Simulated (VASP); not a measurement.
# CuTe (Pmmn) in VASP: single point with r2SCAN

Aim: the single point of CuTe with r2SCAN.

Program: VASP 6.6.1. These are calculated values, not measurements. Logs are shortened: lines on timing, memory, paths and dates and some standing lists are left out, and cuts for length are marked.

### 1 The cell of the first run

It takes space group Pmmn (No. 59, orthorhombic). The conventional cell has a = 3.100 Å, b = 4.020 Å, c = 6.860 Å, α = 90.00°, β = 90.00°, γ = 90.00°. Cu (site symmetry mm2) has 4 Te at 2.54 to 2.73 Å and 6 Cu at 2.63 to 3.10 Å within 3.3 Å. Within 3.3 Å of Te (site symmetry mm2) lie 4 Cu at 2.54 to 2.73 Å and 2 Te at 3.10 Å.

### 2 Single point, r2SCAN

The input, POSCAR:

```
CuTe
1.0
    3.1000000000      0.0000000000      0.0000000000
    0.0000000000      4.0200000000      0.0000000000
    0.0000000000      0.0000000000      6.8600000000
Cu Te
2 2
Direct
    0.0000000000      0.5000000000      0.4490000000
    0.5000000000      0.0000000000      0.5510000000
    0.0000000000      0.0000000000      0.2230000000
    0.5000000000      0.5000000000      0.7770000000
```

The input, INCAR.step1:

```
PREC     = Accurate       # precision mode
ENCUT    = 520            # plane-wave cutoff, eV
ISMEAR   = 0              # smearing method
SIGMA    = 0.1            # smearing width, eV
LREAL    = F              # projectors in reciprocal space
LASPH    = T              # aspherical terms in the spheres
NELM     = 60             # most SCF steps
NBANDS   = 25             # bands
GGA      = PE             # functional
ALGO     = Normal         # electronic algorithm
EDIFF    = 1E-4           # SCF threshold, eV
LWAVE    = T              # write WAVECAR
LCHARG   = F              # write CHGCAR
```

The input, INCAR.step2:

```
PREC     = Accurate       # precision mode
ENCUT    = 520            # plane-wave cutoff, eV
EDIFF    = 1E-7           # SCF threshold, eV
ISMEAR   = 0              # smearing method
SIGMA    = 0.1            # smearing width, eV
LREAL    = F              # projectors in reciprocal space
LASPH    = T              # aspherical terms in the spheres
NELM     = 60             # most SCF steps
ALGO     = Normal         # electronic algorithm
ISIF     = 2              # what is computed and relaxed
LWAVE    = F              # write WAVECAR
LCHARG   = F              # write CHGCAR
METAGGA  = R2SCAN         # meta-GGA
LMIXTAU  = T            
NBANDS   = 25             # bands
ISTART   = 1
```

The input, KPOINTS:

```
Automatic mesh
0
Gamma
  12 10 6
```

Potentials or basis: VASP PAW PBE potentials, release 64 (Cu, Te).

Command:

```bash
cat potpaw_PBE.64/Cu/POTCAR potpaw_PBE.64/Te/POTCAR > POTCAR
cp INCAR.step1 INCAR
mpirun -np 1 vasp_std > vasp.out
cp INCAR.step2 INCAR
mpirun -np 1 vasp_std > vasp.out
```

OUTCAR:

```text
PREC = Accurate
   ENCUT = 520
   EDIFF = 1E-7
   ISMEAR = 0
   LREAL = F
   LASPH = T
   NELM = 60
   ISIF = 2
   METAGGA = R2SCAN
   ISTART = 1

 ion  position               nearest neighbor table
   1  0.000  0.500  0.449-   3 2.54   3 2.54   2 2.63   2 2.63   2 2.63   2 2.63   4 2.73   4 2.73

   2  0.500  0.000  0.551-   4 2.54   4 2.54   1 2.63   1 2.63   1 2.63   1 2.63   3 2.73   3 2.73

   3  0.000  0.000  0.223-   1 2.54   1 2.54   2 2.73   2 2.73
   4  0.500  0.500  0.777-   2 2.54   2 2.54   1 2.73   1 2.73

  LATTYP: Found a simple orthorhombic cell.
 ALAT       =     3.1000000000
 B/A-ratio  =     1.2967741935
 C/A-ratio  =     2.2129032258

  Lattice vectors:

 A1 = (   3.1000000000,   0.0000000000,   0.0000000000)
 A2 = (   0.0000000000,   4.0200000000,   0.0000000000)
 A3 = (   0.0000000000,   0.0000000000,   6.8600000000)

Analysis of symmetry for initial positions (statically):
=====================================================================
 Subroutine PRICEL returns:
 Original cell was already a primitive cell.

 Routine SETGRP: Setting up the symmetry group for a
 simple orthorhombic supercell.

 Subroutine GETGRP returns: Found  8 space group operations
 (whereof  4 operations were pure point group operations)
 out of a pool of  8 trial point group operations.

The static configuration has the point symmetry C_2v.
 The point group associated with its full space group is D_2h.

Analysis of symmetry for dynamics (positions and initial velocities):
=====================================================================
 Subroutine PRICEL returns:
 Original cell was already a primitive cell.

 Routine SETGRP: Setting up the symmetry group for a
 simple orthorhombic supercell.

 Subroutine GETGRP returns: Found  8 space group operations
 (whereof  4 operations were pure point group operations)
 out of a pool of  8 trial point group operations.

The dynamic configuration has the point symmetry C_2v.
 The point group associated with its full space group is D_2h.

 Subroutine INISYM returns: Found  8 space group operations
 (whereof  4 operations are pure point group operations),
 and found     1 'primitive' translations

----------------------------------------------------------------------------------------

                                     Primitive cell

  volume of cell :      85.4893

  direct lattice vectors                    reciprocal lattice vectors
     3.100000000  0.000000000  0.000000000     0.322580645  0.000000000  0.000000000
     0.000000000  4.020000000  0.000000000     0.000000000  0.248756219  0.000000000
     0.000000000  0.000000000  6.860000000     0.000000000  0.000000000  0.145772595

  length of vectors
     3.100000000  4.020000000  6.860000000     0.322580645  0.248756219  0.145772595

  position of ions in fractional coordinates (direct lattice)
     0.000000000  0.500000000  0.449000000
     0.500000000  0.000000000  0.551000000
     0.000000000  0.000000000  0.223000000
     0.500000000  0.500000000  0.777000000

  ion indices of the primitive-cell ions
   primitive index   ion index
                 1           1
                 2           2
                 3           3
                 4           4

----------------------------------------------------------------------------------------

 KPOINTS: Automatic mesh

Automatic generation of k-mesh.
 Grid dimensions read from file:
 generate k-points for:   12   10    6

 Generating k-lattice:

  Cartesian coordinates                     Fractional coordinates (reciprocal lattice)
     0.026881720  0.000000000  0.000000000     0.083333333  0.000000000  0.000000000
     0.000000000  0.024875622  0.000000000     0.000000000  0.100000000  0.000000000
     0.000000000  0.000000000  0.024295432     0.000000000  0.000000000  0.166666667

  Length of vectors
     0.026881720  0.024875622  0.024295432

  Shift w.r.t. Gamma in fractional coordinates (k-lattice)
     0.000000000  0.000000000  0.000000000

 Subroutine IBZKPT returns following result:
 ===========================================

 Found    168 irreducible k-points:

 Following reciprocal coordinates:
            Coordinates               Weight
  0.000000  0.000000  0.000000      1.000000
  0.083333  0.000000  0.000000      2.000000
  0.166667  0.000000  0.000000      2.000000
  0.250000  0.000000  0.000000      2.000000
  0.333333  0.000000  0.000000      2.000000
  0.416667  0.000000  0.000000      2.000000
[... 16 lines left out ...]
  0.083333  0.300000  0.000000      4.000000
  0.166667  0.300000  0.000000      4.000000
 [... further k-points ...]
   k-points           NKPTS =    168   k-points in BZ     NKDIM =    168   number of bands    NBANDS=     25
   number of dos      NEDOS =    301   number of ions     NIONS =      4
   total plane-waves  NPLWV =  38880
   dimension x,y,z NGX =    24 NGY =   30 NGZ =   54
   dimension x,y,z NGXF=    48 NGYF=   60 NGZF=  108
   ions per type =               2   2
   NGX,Y,Z   is equivalent  to a cutoff of  12.87, 12.41, 13.09 a.u.
   NGXF,Y,Z  is equivalent  to a cutoff of  25.74, 24.81, 26.17 a.u.
 SYSTEM =  unknown system
   PREC   = accura    normal or accurate (medium, high low for compatibility)
   ISTART =      1    job   : 0-new  1-cont  2-samecut
   ICHARG =      0    charge: 1-file 2-atom 10-const
   ISPIN  =      1    spin polarized calculation?
   LNONCOLLINEAR =      F non collinear calculations
   LSORBIT =      F    spin-orbit coupling
   LASPH  =      T    aspherical Exc in radial PAW
   ENCUT  =  520.0 eV  38.22 Ry    6.18 a.u.   5.76  7.47 12.76*2*pi/ulx,y,z
   NELM   =     60;   NELMIN=  2; NELMDL=  0     # of ELM steps
   EDIFF  = 0.1E-06   stopping-criterion for ELM
   LREAL  =      F    real-space projection
   EDIFFG = 0.1E-05   stopping-criterion for IOM
   NSW    =      0    number of steps for IOM
   IBRION =     -1    ionic relax: 0-MD 1-quasi-New 2-CG
   NFREE  =      0    steps in history (QN), initial steepest desc. (CG)
   ISIF   =      2    stress and relaxation
   ISYM   =      2    0-nonsym 1-usesym 2-fastsym
   POTIM  = 0.5000    time-step for ionic-motion
   TEBEG  =    0.0;   TEEND  =   0.0 temperature during run
   PSTRESS=    0.0 pullay stress
   NELECT =      34.0000    total number of electrons
   NUPDOWN=      -1.0000    fix difference up-down
   EMIN   =  10.00;   EMAX   =-10.00  energy-range for DOS
   EFERMI =   0.00;   METHOD = LEGACY
   ISMEAR =     0;   SIGMA  =   0.10  broadening in eV -4-tet -1-fermi 0-gaus
   EFERMI_NEDOS =   21; number of points for ismear=-14 and -15
   IALGO  =     38    algorithm
   IMIX   =      4    mixing-type and parameters
     AMIX     =   0.40;   BMIX     =  1.00
     AMIX_MAG =   1.60;   BMIX_MAG =  1.00
  volume/ion in A,a.u.               =      21.37       144.23
  Fermi-wavevector in a.u.,A,eV,Ry     =   1.203919  2.275077 19.720562  1.449420
  Thomas-Fermi vector in A             =   2.339659
   LORBIT       =      0    0 simple, 1 ext, 2 COOP (PROOUT), +10 PAW based schemes
   METAGGA = R2SCAN    functional components
   LHFCALC =     F    Hartree Fock is set to
   AEXX    =    0.0000 exact exchange contribution
   IVDW    =     0    specifies the selected vdW correction
   LEPSILON=     F    determine dielectric tensor
   LRPA    =     F    only Hartree local field effects (RPA)
 non-spin polarized calculation
 Gauss-broadening in eV      SIGMA  =   0.10
  energy-cutoff  :      520.00
  volume of cell :       85.49
 maximum number of plane-waves:      2328
 NGX is ok and might be reduce to    24
   NGX = 11   NGY = 15   NGZ = 25

 number of electron      34.0000022 magnetization

 Free energy of the ion-electron system (eV)
  ---------------------------------------------------
  ext. energy  EPLUGINS =         0.00000000
  ---------------------------------------------------
  free energy    TOTEN  =       -72.73249874 eV

  energy without entropy =      -72.72874681  energy(sigma->0) =      -72.73062278

 E-fermi :   6.9748     XC(G=0): -10.9115

 val. band max:        6.9543695872   @ k =   0.1667   0.0000   0.3333
 cond. band min:       7.0139985774   @ k =   0.1667   0.2000   0.3333
 fundamental gap:      0.0596289902
 Fermi energy:         6.9747697965

 k-point     1 :       0.0000    0.0000    0.0000
  band No.  band energies     occupation
      1      -6.9951      2.00000
      2      -5.8537      2.00000
      3      -0.0906      2.00000
      4       2.4182      2.00000
      5       2.4534      2.00000
      6       3.3612      2.00000
[... 17 lines left out ...]
     24      15.2779      0.00000
     25      16.0710      0.00000

 k-point     2 :       0.0833    0.0000    0.0000
  band No.  band energies     occupation
      1      -6.8906      2.00000
      2      -5.7594      2.00000
      3       0.0138      2.00000
      4       2.4448      2.00000
      5       2.4876      2.00000
      6       3.3907      2.00000
[... 17 lines left out ...]
     24      15.3089      0.00000
     25      16.0317      0.00000

 k-point     3 :       0.1667    0.0000    0.0000
  band No.  band energies     occupation
      1      -6.5809      2.00000
      2      -5.4837      2.00000
      3       0.3189      2.00000
      4       2.5071      2.00000
      5       2.5819      2.00000
      6       3.4341      2.00000
[... 17 lines left out ...]
     24      15.5315      0.00000
     25      17.9772      0.00000

 k-point     4 :       0.2500    0.0000    0.0000
  band No.  band energies     occupation
      1      -6.0811      2.00000
      2      -5.0542      2.00000
      3       0.7949      2.00000
      4       2.5283      2.00000
      5       2.7146      2.00000
      6       3.1096      2.00000
[... 17 lines left out ...]
     24      15.9999      0.00000
     25      16.6747      0.00000
[... 477 lines left out ...]
 k-point    22 :       0.0000    0.3000    0.0000
  band No.  band energies     occupation
      1      -6.5113      2.00000
      2      -5.7634      2.00000
      3       0.5845      2.00000
      4       1.6084      2.00000
      5       1.7767      2.00000
      6       2.6673      2.00000
[... 17 lines left out ...]
     24      15.6050      0.00000
     25      15.9026      0.00000

 k-point    23 :       0.0833    0.3000    0.0000
  band No.  band energies     occupation
      1      -6.4082      2.00000
      2      -5.6669      2.00000
      3       0.6865      2.00000
      4       1.6925      2.00000
      5       1.8362      2.00000
      6       2.6907      2.00000
[... 17 lines left out ...]
     24      15.8949      0.00000
     25      16.0507      0.00000

 k-point    24 :       0.1667    0.3000    0.0000
  band No.  band energies     occupation
      1      -6.1033      2.00000
      2      -5.3835      2.00000
      3       0.9829      2.00000
      4       1.9165      2.00000
      5       1.9964      2.00000
      6       2.7477      2.00000
[... 17 lines left out ...]
     24      15.2758      0.00000
     25      15.5756      0.00000

 [... further k-points ...]

------------------------ aborting loop because EDIFF is reached ----------------------------------------

  FORCE on cell =-STRESS in cart. coord.  units (eV):
  Direction    XX          YY          ZZ          XY          YZ          ZX
  --------------------------------------------------------------------------------------
  -------------------------------------------------------------------------------------
  Total        2.2904230      1.8111182      2.3439481      0.0000000      0.0000000      0.0000000
  in kB       42.9254069     33.9426328     43.9285344      0.0000000      0.0000000      0.0000000
  external PRESSURE =      40.2655247 kB  Pullay stress =       0.0000000 kB

 VOLUME and BASIS-vectors are now :
 -----------------------------------------------------------------------------
  energy-cutoff  :      520.00
  volume of cell :       85.49
      direct lattice vectors                 reciprocal lattice vectors
     3.100000000  0.000000000  0.000000000     0.322580645  0.000000000  0.000000000
     0.000000000  4.020000000  0.000000000     0.000000000  0.248756219  0.000000000
     0.000000000  0.000000000  6.860000000     0.000000000  0.000000000  0.145772595

 POSITION                                       TOTAL-FORCE (eV/Angst)
 -----------------------------------------------------------------------------------
      0.00000      2.01000      3.08014         0.000000      0.000000      0.243921
      1.55000      0.00000      3.77986         0.000000      0.000000     -0.243921
      0.00000      0.00000      1.52978         0.000000      0.000000     -0.269629
      1.55000      2.01000      5.33022         0.000000      0.000000      0.269629
 -----------------------------------------------------------------------------------
    total drift:                                0.000000      0.000000      0.000000

  FREE ENERGIE OF THE ION-ELECTRON SYSTEM (eV)
  ---------------------------------------------------
  free  energy   TOTEN  =       -72.7324987396 eV

  energy  without entropy=      -72.7287468146  energy(sigma->0) =      -72.73062278
```

Wall time 7.4 min (1 thread of Intel Xeon 6975P-C (Granite Rapids), shared host); peak memory 0.44 GiB.

What came out:

- Free energy: -72.7325 eV
- Pressure: 4.0 GPa
- Largest force: 0.270 eV/Å
- Band gap on the k mesh: zero (bands 17 and 18 overlap by 5.24 eV)

Forces in eV/Å, atoms in the order of the input:
```
Cu   0.000  0.000  0.244
Cu   0.000  0.000 -0.244
Te   0.000  0.000 -0.270
Te   0.000  0.000  0.270
```

Levels at points of the mesh, in eV from the Fermi level:
| k point | band 13 | band 14 | band 15 | band 16 | band 17 | band 18 | band 19 | band 20 | band 21 | band 22 |
| --- | --- | --- | --- | --- | --- | --- | --- | --- | --- | --- |
| (0.00, 0.00, 0.00) | -2.46 | -2.04 | -0.95 | 0.30 | 2.13 | 2.13 | 2.77 | 3.73 | 4.09 | 5.26 |
| (0.50, 0.00, 0.00) | -2.53 | -2.53 | -1.40 | -1.40 | 0.56 | 0.56 | 3.58 | 3.58 | 5.78 | 5.78 |
| (0.00, 0.50, 0.00) | -2.50 | -2.50 | -2.36 | -2.36 | 3.44 | 3.44 | 4.80 | 4.80 | 6.70 | 6.70 |
| (0.50, 0.50, 0.00) | -2.30 | -2.30 | -1.88 | -1.88 | -1.74 | -1.74 | 2.48 | 2.48 | 2.80 | 2.80 |
| (0.00, 0.00, 0.50) | -2.27 | -2.16 | -2.04 | -0.42 | 2.49 | 2.88 | 3.20 | 3.38 | 5.04 | 5.50 |
| (0.50, 0.00, 0.50) | -2.42 | -2.42 | -0.63 | -0.63 | 0.58 | 0.58 | 1.84 | 1.84 | 5.93 | 5.93 |
| (0.00, 0.50, 0.50) | -2.50 | -2.50 | -1.94 | -1.94 | 2.07 | 2.07 | 3.46 | 3.46 | 8.86 | 8.86 |
| (0.50, 0.50, 0.50) | -2.37 | -2.37 | -2.08 | -2.08 | -1.62 | -1.62 | 3.83 | 3.83 | 4.11 | 4.11 |

Caveat: the cell stands under pressure; the PAW data sets were made with another functional, which shifts forces and pressure a little; spin-orbit coupling is left out, which moves the levels of the heavy elements.

The gap in the log of VASP goes by the Fermi energy; the results here count the filled bands.